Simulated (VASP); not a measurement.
The cell holds one Ag (fcc) (110) slab, with vacuum along c, ions free to move until forces fall under 0.03 eV/Å, no reconstruction beyond this cell, dipole correction on.

Here is the system:

```xyz
8
Lattice="2.9327 0.0000 0.0000 0.0000 4.1475 0.0000 0.0000 0.0000 26.9416" Properties=species:S:1:pos:R:3 pbc="T T T"
Ag     0.0000     0.0000     8.3987
Ag     1.4664     2.0737     9.7417
Ag     0.0000     0.0000    11.2742
Ag     1.4664     2.0737    12.7229
Ag     0.0000     0.0000    14.2187
Ag     1.4664     2.0737    15.6674
Ag     0.0000     0.0000    17.1999
Ag     1.4664     2.0737    18.5429
```

Computed with PBE GGA, VASP's PBE PAW potentials (set 64) (plane waves; VASP). Numerical set-up: 400 eV cut-off, 9×7×1 Γ-centred mesh, first-order Methfessel-Paxton smearing of 0.10 eV, potentials Ag.

Slab and bulk use different k-meshes, so the surface energy is good to a few per cent at best.

Task: Predict its surface energy, work function, band gap (on the k-mesh).

Result: 
```
Quantity                                                    Result
------------------------  ----------------------------------------
surface energy                                           0.83 J/m²
work function                                              4.28 eV
band gap (on the k-mesh)  none (metal, semimetal or under 0.01 eV)
```

Measured: work function 4.10 eV (computed value off by +0.18 eV), as given by Abhirup Patra et al., Proceedings of the National Academy of Sciences (2017), arXiv:1702.08515.

The cell is a thin slab with vacuum, built from Ag (fcc): (110) face.
